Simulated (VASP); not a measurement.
# CaMn2As2 (P-3m1) in VASP: a series of runs

Runs on CaMn2As2. Level: PBEsol. Tasks: single point.

Program: VASP 6.6.1. These are calculated values, not measurements. Logs are shortened: lines on timing, memory, paths and dates and some standing lists are left out, and cuts for length are marked.

## Step 1: The cell of the first run

The structure is trigonal, space group P-3m1 (No. 164). Conventional cell: a = 4.154 Å, b = 4.154 Å, c = 7.265 Å, α = 90.00°, β = 90.00°, γ = 120.00°. Within 4.2 Å of Ca (site symmetry -3m) lie 6 As at 3.10 Å and 6 Mn at 3.68 Å and 6 Ca at 4.15 Å. Within 3.3 Å of Mn (site symmetry 3m) lie 4 As at 2.51 to 2.54 Å and 3 Mn at 2.93 Å. Within 3.3 Å of As (site symmetry 3m) lie 4 Mn at 2.51 to 2.54 Å and 3 Ca at 3.10 Å.

## Step 2: Single point, PBEsol, collinear spin, ferromagnetic start

INCAR reads:

```
PREC = Accurate ; ENCUT = 520
EDIFF = 1E-6 ; ISMEAR = -1
SIGMA = 0.1 ; LREAL = F
LASPH = T ; NELM = 150
ALGO = Normal ; ISIF = 2
LWAVE = F ; LCHARG = F
ISPIN = 2 ; MAGMOM = 0 4 4 0 0
LORBIT = 11 ; LMAXMIX = 4
GGA = PS ; NBANDS = 35
```

KPOINTS reads:

```
Automatic mesh
0
Gamma
  8 8 4
```

POSCAR reads:

```
CaMn2As2
1.0
    4.1543462941      0.0000000000      0.0000000000
   -2.0771731470      3.5977690823      0.0000000000
    0.0000000000      0.0000000000      7.2648548454
Ca Mn As
1 2 2
Direct
    0.0000000000      0.0000000000      0.0000000000
    0.3333333333      0.6666666667      0.6158690000
    0.6666666667      0.3333333333      0.3841310000
    0.6666666667      0.3333333333      0.7290990000
    0.3333333333      0.6666666667      0.2709010000
```

Potentials or basis: VASP PAW PBE potentials, release 64 (Ca_sv, Mn_pv, As).

On the command line:

```sh
$ cat potpaw_PBE.64/Ca_sv/POTCAR potpaw_PBE.64/Mn_pv/POTCAR potpaw_PBE.64/As/POTCAR > POTCAR
$ mpirun -np 1 vasp_std > vasp.out
```

OUTCAR:

```text
PREC = Accurate
   ENCUT = 520
   EDIFF = 1E-6
   ISMEAR = -1
   LREAL = F
   LASPH = T
   NELM = 150
   ISIF = 2
   ISPIN = 2
   LORBIT = 11
   GGA = PS

 ion  position               nearest neighbor table
   1  0.000  0.000  0.000-
   2  0.333  0.667  0.616-   5 2.51   4 2.54   4 2.54   4 2.54   3 2.93   3 2.93   3 2.93
   3  0.667  0.333  0.384-   4 2.51   5 2.54   5 2.54   5 2.54   2 2.93   2 2.93   2 2.93
   4  0.667  0.333  0.729-   3 2.51   2 2.54   2 2.54   2 2.54
   5  0.333  0.667  0.271-   2 2.51   3 2.54   3 2.54   3 2.54

  LATTYP: Found a hexagonal cell.
 ALAT       =     4.1543462941
 C/A-ratio  =     1.7487359818

  Lattice vectors:

 A1 = (   4.1543462941,   0.0000000000,   0.0000000000)
 A2 = (  -2.0771731470,   3.5977690823,   0.0000000000)
 A3 = (   0.0000000000,   0.0000000000,   7.2648548454)

Analysis of symmetry for initial positions (statically):
=====================================================================
 Subroutine PRICEL returns:
 Original cell was already a primitive cell.

 Routine SETGRP: Setting up the symmetry group for a
 hexagonal supercell.

 Subroutine GETGRP returns: Found 12 space group operations
 (whereof 12 operations were pure point group operations)
 out of a pool of 24 trial point group operations.

The static configuration has the point symmetry D_3d.

Analysis of symmetry for dynamics (positions and initial velocities):
=====================================================================
 Subroutine PRICEL returns:
 Original cell was already a primitive cell.

 Routine SETGRP: Setting up the symmetry group for a
 hexagonal supercell.

 Subroutine GETGRP returns: Found 12 space group operations
 (whereof 12 operations were pure point group operations)
 out of a pool of 24 trial point group operations.

The dynamic configuration has the point symmetry D_3d.

Analysis of structural, dynamic, and magnetic symmetry:
=====================================================================
 Subroutine PRICEL returns:
 Original cell was already a primitive cell.

 Routine SETGRP: Setting up the symmetry group for a
 hexagonal supercell.

 Subroutine GETGRP returns: Found 12 space group operations
 (whereof 12 operations were pure point group operations)
 out of a pool of 24 trial point group operations.

The overall configuration has the point symmetry D_3d.

 Subroutine INISYM returns: Found 12 space group operations
[... 131 lines left out ...]
   IVDW    =     0    specifies the selected vdW correction
   LEPSILON=     F    determine dielectric tensor
   LRPA    =     F    only Hartree local field effects (RPA)
 spin polarized calculation
  energy-cutoff  :      520.00
  volume of cell :      108.58
 maximum number of plane-waves:      2949
 NGX is ok and might be reduce to    32
   NGX = 15   NGY = 15   NGZ = 27

 number of electron      45.9999984 magnetization       6.6787041

 Free energy of the ion-electron system (eV)
  ---------------------------------------------------
  ext. energy  EPLUGINS =         0.00000000
  ---------------------------------------------------
  free energy    TOTEN  =       -33.52416126 eV

  energy without entropy =      -33.34428880  energy(sigma->0) =      -33.43422503

 E-fermi :   4.5467     XC(G=0): -10.0336

 val. band max:        4.5453893590   @ k =   0.1250   0.1250   0.5000
 cond. band min:       4.5487576483   @ k =   0.0000   0.1250   0.2500
 fundamental gap:      0.0033682893
 Fermi energy:         4.5467185202

 spin component 1

 k-point     1 :       0.0000    0.0000    0.0000
  band No.  band energies     occupation
      1     -44.9083      1.00000
      2     -44.9083      1.00000
      3     -44.8795      1.00000
      4     -44.8795      1.00000
      5     -44.7690      1.00000
      6     -44.7421      1.00000
[... 901 lines left out ...]
     34       9.1594      0.00000
     35       9.6804      0.00000

 [... further k-points ...]

 spin component 2

 k-point     1 :       0.0000    0.0000    0.0000
  band No.  band energies     occupation
      1     -41.6055      1.00000
      2     -41.5745      1.00000
      3     -41.4962      1.00000
      4     -41.4962      1.00000
      5     -41.4625      1.00000
      6     -41.4625      1.00000
[... 901 lines left out ...]
     34       9.6390      0.00000
     35       9.9526      0.00000

 [... further k-points ...]

------------------------ aborting loop because EDIFF is reached ----------------------------------------

  FORCE on cell =-STRESS in cart. coord.  units (eV):
  Direction    XX          YY          ZZ          XY          YZ          ZX
  --------------------------------------------------------------------------------------
  -------------------------------------------------------------------------------------
  Total       -5.0592377     -5.0592368     -5.1565884     -0.0000000      0.0000000     -0.0000000
  in kB      -74.6505045    -74.6504902    -76.0869418     -0.0000000      0.0000000     -0.0000000
  external PRESSURE =     -75.1293122 kB  Pullay stress =       0.0000000 kB

 VOLUME and BASIS-vectors are now :
 -----------------------------------------------------------------------------
  energy-cutoff  :      520.00
  volume of cell :      108.58
      direct lattice vectors                 reciprocal lattice vectors
     4.154346294  0.000000000  0.000000000     0.240711758  0.138975012  0.000000000
    -2.077173147  3.597769082  0.000000000     0.000000000  0.277950023  0.000000000
     0.000000000  0.000000000  7.264854845     0.000000000  0.000000000  0.137648999

 POSITION                                       TOTAL-FORCE (eV/Angst)
 -----------------------------------------------------------------------------------
      0.00000      0.00000      0.00000        -0.000000     -0.000000      0.000000
     -0.00000      2.39851      4.47420        -0.000000      0.000000     -0.129413
      2.07717      1.19926      2.79066         0.000000     -0.000000      0.129413
      2.07717      1.19926      5.29680        -0.000000      0.000000     -0.269444
     -0.00000      2.39851      1.96806        -0.000000     -0.000000      0.269444
 -----------------------------------------------------------------------------------
    total drift:                               -0.000000      0.000000     -0.000000

  FREE ENERGIE OF THE ION-ELECTRON SYSTEM (eV)
  ---------------------------------------------------
  free  energy   TOTEN  =       -33.5241612564 eV

  energy  without entropy=      -33.3442887979  energy(sigma->0) =      -33.43422503

 total charge

# of ion       s       p       d       tot
------------------------------------------
    1        2.030   5.838   0.244   8.113
    2        0.278   6.222   5.031  11.531
    3        0.278   6.222   5.031  11.531
    4        1.205   1.570   0.037   2.813
    5        1.205   1.570   0.037   2.813
--------------------------------------------------
tot          4.996  21.423  10.381  36.800

 magnetization (x)

# of ion       s       p       d       tot
------------------------------------------
    1        0.001  -0.001   0.022   0.021
    2        0.032   0.032   3.136   3.200
    3        0.032   0.032   3.136   3.200
    4        0.000  -0.100   0.011  -0.089
    5        0.000  -0.100   0.011  -0.089
--------------------------------------------------
tot          0.065  -0.138   6.315   6.242
```

OSZICAR:

```text
N       E                     dE             d eps       ncg     rms          rms(c)
DAV:   1     0.447559046128E+03    0.44756E+03   -0.24021E+04  5188   0.133E+03
DAV:   2    -0.861604315012E+01   -0.45618E+03   -0.43936E+03  4953   0.388E+02
DAV:   3    -0.357177128263E+02   -0.27102E+02   -0.26397E+02  5955   0.997E+01
DAV:   4    -0.369612301750E+02   -0.12435E+01   -0.12303E+01  8001   0.168E+01
DAV:   5    -0.369836033646E+02   -0.22373E-01   -0.22314E-01  6116   0.198E+00    0.183E+01
DAV:   6    -0.415188154092E+02   -0.45352E+01   -0.76856E+01  6174   0.563E+01    0.339E+01
DAV:   7    -0.331273338010E+02    0.83915E+01   -0.34294E+01  5906   0.450E+01    0.635E+00
DAV:   8    -0.335568793374E+02   -0.42955E+00   -0.27372E+00  5751   0.694E+00    0.322E+00
DAV:   9    -0.335214933270E+02    0.35386E-01   -0.64731E-01  6343   0.483E+00    0.150E+00
DAV:  10    -0.335221641751E+02   -0.67085E-03   -0.73425E-02  6451   0.155E+00    0.838E-01
DAV:  11    -0.335222038558E+02   -0.39681E-04   -0.18143E-02  5795   0.820E-01    0.476E-01
DAV:  12    -0.335240362990E+02   -0.18324E-02   -0.54279E-03  6090   0.362E-01    0.143E-01
DAV:  13    -0.335241543525E+02   -0.11805E-03   -0.56853E-04  6117   0.116E-01    0.728E-02
DAV:  14    -0.335241585488E+02   -0.41963E-05   -0.17256E-04  5937   0.572E-02    0.207E-02
DAV:  15    -0.335241607046E+02   -0.21558E-05   -0.15448E-05  5937   0.211E-02    0.844E-03
DAV:  16    -0.335241612564E+02   -0.55182E-06   -0.23731E-06  4573   0.811E-03
   1 F= -.33524161E+02 E0= -.33434225E+02  d E =-.179872E+00  mag=     6.6782
```

stdout:

```text
POSCAR found type information on POSCAR CaMnAs
 POSCAR found :  3 types and       5 ions
 scaLAPACK will be used
 -----------------------------------------------------------------------------
|                                                                             |
|                                                                             |
|     You enforced a specific xc type in the INCAR file but a different       |
|     I HOPE YOU KNOW WHAT YOU ARE DOING!                                     |
|                                                                             |
 -----------------------------------------------------------------------------

 LDA part: xc-table for (Slater+PW92), standard interpolation
 POSCAR, INCAR and KPOINTS ok, starting setup
 FFT: planning ... GRIDC
 FFT: planning ... GRID_SOFT
 FFT: planning ... GRID
 WAVECAR not read
 entering main loop
```

Run time: 4.2 min. Hardware: 1 thread of Intel Xeon Platinum 8259CL at 2.50GHz (Skylake/Cascade Lake), shared host; peak memory 0.41 GiB.

What came out:

| Item | Value |
| --- | --- |
| Free energy | -33.5242 eV |
| Pressure | -7.5 GPa |
| Largest force | 0.269 eV/Å |
| Net moment | 6.68 μB per cell |
| Site moments | Ca +0.02; Mn +3.20; As -0.09 μB |
| Valence electrons inside the program's atomic spheres | Ca 8.11; Mn 11.53; As 2.81 |

Forces in eV/Å, atoms in the order of the input:
```
Ca   0.000  0.000  0.000
Mn   0.000  0.000 -0.129
Mn   0.000  0.000  0.129
As   0.000  0.000 -0.269
As   0.000  0.000  0.269
```

Levels at points of the mesh, in eV from the Fermi level:
Spin up:
```csv
k point,band 23,band 24,band 25,band 26,band 27,band 28,band 29,band 30
"(0.00, 0.00, 0.00)",-1.53,0.42,0.42,1.29,1.36,1.65,1.65,2.32
"(0.50, 0.00, 0.00)",-1.65,-1.49,-1.23,-1.04,-0.87,0.53,2.19,3.43
"(0.00, 0.00, 0.50)",-1.57,-0.25,0.74,0.74,0.99,0.99,2.34,2.63
"(0.50, 0.00, 0.50)",-1.63,-1.48,-1.34,-1.18,0.15,0.78,1.78,2.84
```
Spin down:
| k point | band 16 | band 17 | band 18 | band 19 | band 20 | band 21 | band 22 | band 23 | band 24 | band 25 |
| --- | --- | --- | --- | --- | --- | --- | --- | --- | --- | --- |
| (0.00, 0.00, 0.00) | -2.20 | -2.20 | -2.20 | -0.02 | -0.02 | 1.11 | 1.24 | 1.24 | 1.65 | 2.20 |
| (0.50, 0.00, 0.00) | -2.78 | -2.28 | -2.08 | -0.45 | -0.13 | 0.21 | 0.80 | 0.81 | 1.09 | 1.31 |
| (0.00, 0.00, 0.50) | -2.39 | -2.00 | -2.00 | 0.13 | 0.13 | 1.05 | 1.05 | 1.17 | 1.43 | 1.85 |
| (0.50, 0.00, 0.50) | -2.48 | -2.20 | -2.17 | -0.25 | -0.16 | 0.14 | 0.47 | 1.03 | 1.10 | 1.40 |

Caveat: the cell stands under tension; the PAW data sets were made with another functional, which shifts forces and pressure a little; only a ferromagnetic start was run, and an antiferromagnetic order may lie lower in energy.

## Step 3: Single point, PBEsol, collinear spin, ferromagnetic start

This run uses another cell than the first one, of 17.06 Å³/atom.

INCAR reads:

```
PREC = Accurate
ENCUT = 520
EDIFF = 1E-6
ISMEAR = -1
SIGMA = 0.1
LREAL = False
LASPH = True
NELM = 150
ALGO = Normal
ISIF = 2
LWAVE = False
LCHARG = True
ISPIN = 2
MAGMOM = 0 4 4 0 0
LORBIT = 11
LMAXMIX = 4
GGA = PS
LELF = True
LVHAR = True
NBANDS = 35
```

KPOINTS is that of step 2.

Changes to POSCAR since step 2:

```diff
@@ -2,5 +2,5 @@
 1.0
-    4.1543462941      0.0000000000      0.0000000000
-   -2.0771731470      3.5977690823      0.0000000000
-    0.0000000000      0.0000000000      7.2648548454
+    3.8334597856      0.0000000000      0.0000000000
+   -1.9167298928      3.3198732409      0.0000000000
+    0.0000000000      0.0000000000      6.7037090620
 Ca Mn As
```

Potentials or basis: VASP PAW PBE potentials, release 64 (Ca_sv, Mn_pv, As).

On the command line:

```sh
$ cat potpaw_PBE.64/Ca_sv/POTCAR potpaw_PBE.64/Mn_pv/POTCAR potpaw_PBE.64/As/POTCAR > POTCAR
$ mpirun -np 1 vasp_std > vasp.out
```

Run time: 5.3 min. Hardware: 1 thread of Intel Xeon Platinum 8488C (Sapphire Rapids), shared host; peak memory 0.34 GiB.

The run converged. Its results:

```
Free energy                                           : -33.9605 eV
Pressure                                              : 6.2 GPa
Largest force                                         : 0.322 eV/Å
Band gap on the k mesh                                : zero (filled and empty bands overlap)
Net moment                                            : 3.99 μB per cell
Site moments                                          : Ca -0.01; Mn +2.03; As -0.09 μB
Valence electrons inside the program's atomic spheres : Ca 8.26; Mn 11.87; As 2.97
```

Forces in eV/Å, atoms in the order of the input:
```
Ca   0.000  0.000  0.000
Mn   0.000  0.000 -0.048
Mn   0.000  0.000  0.048
As   0.000  0.000  0.322
As   0.000  0.000 -0.322
```

Stress tensor (GPa, compression positive):
```
5.62 0.00 0.00
0.00 5.62 0.00
0.00 0.00 7.43
```

Levels at points of the mesh, in eV from the Fermi level:
Spin up:
```tsv
k point	band 23	band 24	band 25	band 26	band 27	band 28
(0.00, 0.00, 0.00)	-0.73	1.25	1.25	2.20	2.50	2.96
(0.50, 0.00, 0.00)	-0.93	-0.79	-0.77	-0.75	0.15	1.53
(0.00, 0.00, 0.50)	-0.83	0.50	1.39	1.39	2.26	2.26
(0.50, 0.00, 0.50)	-0.94	-0.86	-0.85	-0.44	1.05	2.02
```
Spin down:
| k point | band 19 | band 20 | band 21 | band 22 | band 23 | band 24 |
| --- | --- | --- | --- | --- | --- | --- |
| (0.00, 0.00, 0.00) | -0.66 | -0.66 | 0.78 | 0.89 | 0.89 | 2.30 |
| (0.50, 0.00, 0.00) | -1.13 | -0.87 | -0.33 | 0.35 | 0.40 | 0.72 |
| (0.00, 0.00, 0.50) | -0.43 | -0.43 | 0.67 | 0.67 | 0.77 | 1.35 |
| (0.50, 0.00, 0.50) | -0.92 | -0.84 | -0.43 | -0.06 | 0.62 | 0.82 |

Caveat: the cell stands under pressure; the PAW data sets were made with another functional, which shifts forces and pressure a little; only a ferromagnetic start was run, and an antiferromagnetic order may lie lower in energy.

## Step 4: Single point, PBEsol, collinear spin, ferromagnetic start

This run uses another cell than the first one, of 17.84 Å³/atom.

INCAR reads:

```
PREC = Accurate
ENCUT = 520
EDIFF = 1E-7
ISMEAR = -1
SIGMA = 0.1
LREAL = False
LASPH = True
NELM = 150
ALGO = Normal
ISIF = 2
LWAVE = False
LCHARG = False
ISPIN = 2
MAGMOM = 0 4 4 0 0
LORBIT = 11
LMAXMIX = 4
GGA = PS
NBANDS = 35
```

KPOINTS is that of step 3.

Changes to POSCAR since step 3:

```diff
@@ -2,5 +2,5 @@
 1.0
-    3.8334597856      0.0000000000      0.0000000000
-   -1.9167298928      3.3198732409      0.0000000000
-    0.0000000000      0.0000000000      6.7037090620
+    3.8906840399      0.0000000000      0.0000000000
+   -1.9453420199      3.3694308940      0.0000000000
+    0.0000000000      0.0000000000      6.8037791744
 Ca Mn As
```

On the command line:

```sh
$ cat potpaw_PBE.64/Ca_sv/POTCAR potpaw_PBE.64/Mn_pv/POTCAR potpaw_PBE.64/As/POTCAR > POTCAR
$ mpirun -np 1 vasp_std > vasp.out
```

Run time: 5.1 min. Hardware: 1 thread of Intel Xeon Platinum 8488C (Sapphire Rapids), shared host; peak memory 0.36 GiB.

The run converged. Its results:

- Free energy: -34.0541 eV
- Pressure: 1.7 GPa
- Largest force: 0.092 eV/Å
- Net moment: 4.36 μB per cell
- Site moments: Ca -0.01; Mn +2.21; As -0.09 μB
- Valence electrons inside the program's atomic spheres: Ca 8.22; Mn 11.80; As 2.93

Forces in eV/Å, atoms in the order of the input:
```
Ca   0.000  0.000  0.000
Mn   0.000  0.000 -0.092
Mn   0.000  0.000  0.092
As   0.000  0.000  0.062
As   0.000  0.000 -0.062
```

Stress tensor (GPa, compression positive):
```
1.27 0.00 0.00
0.00 1.27 0.00
0.00 0.00 2.45
```

Levels at points of the mesh, in eV from the Fermi level:
Spin up:
```
           k point  band 22  band 23  band 24  band 25  band 26  band 27  band 28  band 29
(0.00, 0.00, 0.00)    -0.82    -0.82     1.14     1.14     2.13     2.30     2.73     2.73
(0.50, 0.00, 0.00)    -1.49    -1.00    -0.87    -0.81    -0.76     0.01     1.37     3.07
(0.00, 0.00, 0.50)    -0.90    -0.90     0.41     1.30     1.30     2.04     2.04     3.49
(0.50, 0.00, 0.50)    -1.61    -0.97    -0.94    -0.92    -0.53     0.91     1.81     2.30
```
Spin down:
| k point | band 18 | band 19 | band 20 | band 21 | band 22 | band 23 | band 24 | band 25 |
| --- | --- | --- | --- | --- | --- | --- | --- | --- |
| (0.00, 0.00, 0.00) | -2.60 | -0.52 | -0.52 | 0.87 | 0.97 | 0.97 | 2.24 | 2.32 |
| (0.50, 0.00, 0.00) | -2.16 | -0.98 | -0.71 | -0.20 | 0.46 | 0.50 | 0.82 | 1.08 |
| (0.00, 0.00, 0.50) | -2.39 | -0.31 | -0.31 | 0.76 | 0.76 | 0.87 | 1.38 | 1.97 |
| (0.50, 0.00, 0.50) | -2.36 | -0.75 | -0.71 | -0.30 | 0.07 | 0.73 | 0.91 | 1.17 |

Caveat: the PAW data sets were made with another functional, which shifts forces and pressure a little; only a ferromagnetic start was run, and an antiferromagnetic order may lie lower in energy.

## Step 5: Overview

| cell | gap on the mesh (eV) | pressure (GPa) | moment (μB) | largest force (eV/Å) |
| --- | --- | --- | --- | --- |
| a = 4.154, b = 4.154, c = 7.265 Å, angles 90.0, 90.0, 120.0°, 5 atoms | none | -7.5 | 6.68 | 0.27 |
| a = 3.833, b = 3.833, c = 6.704 Å, angles 90.0, 90.0, 120.0°, 5 atoms | none | 6.2 | 3.99 | 0.32 |
| a = 3.891, b = 3.891, c = 6.804 Å, angles 90.0, 90.0, 120.0°, 5 atoms | none | 1.7 | 4.36 | 0.09 |

Alike in all rows: task single point; level PBEsol; potentials or basis VASP PAW PBE potentials, release 64 (Ca_sv, Mn_pv, As); spin collinear, ferromagnetic start; k mesh 8 × 8 × 4; cutoff (eV) 520; smearing fermi-dirac 0.1 eV.

Caveats: the PAW data sets were made with another functional, which shifts forces and pressure a little; only a ferromagnetic start was run, and an antiferromagnetic order may lie lower in energy; the cell stands under tension (at least some runs); the cell stands under pressure (at least some runs).

Total energies depend on the potentials used, so only differences within one code and one set of settings carry meaning.
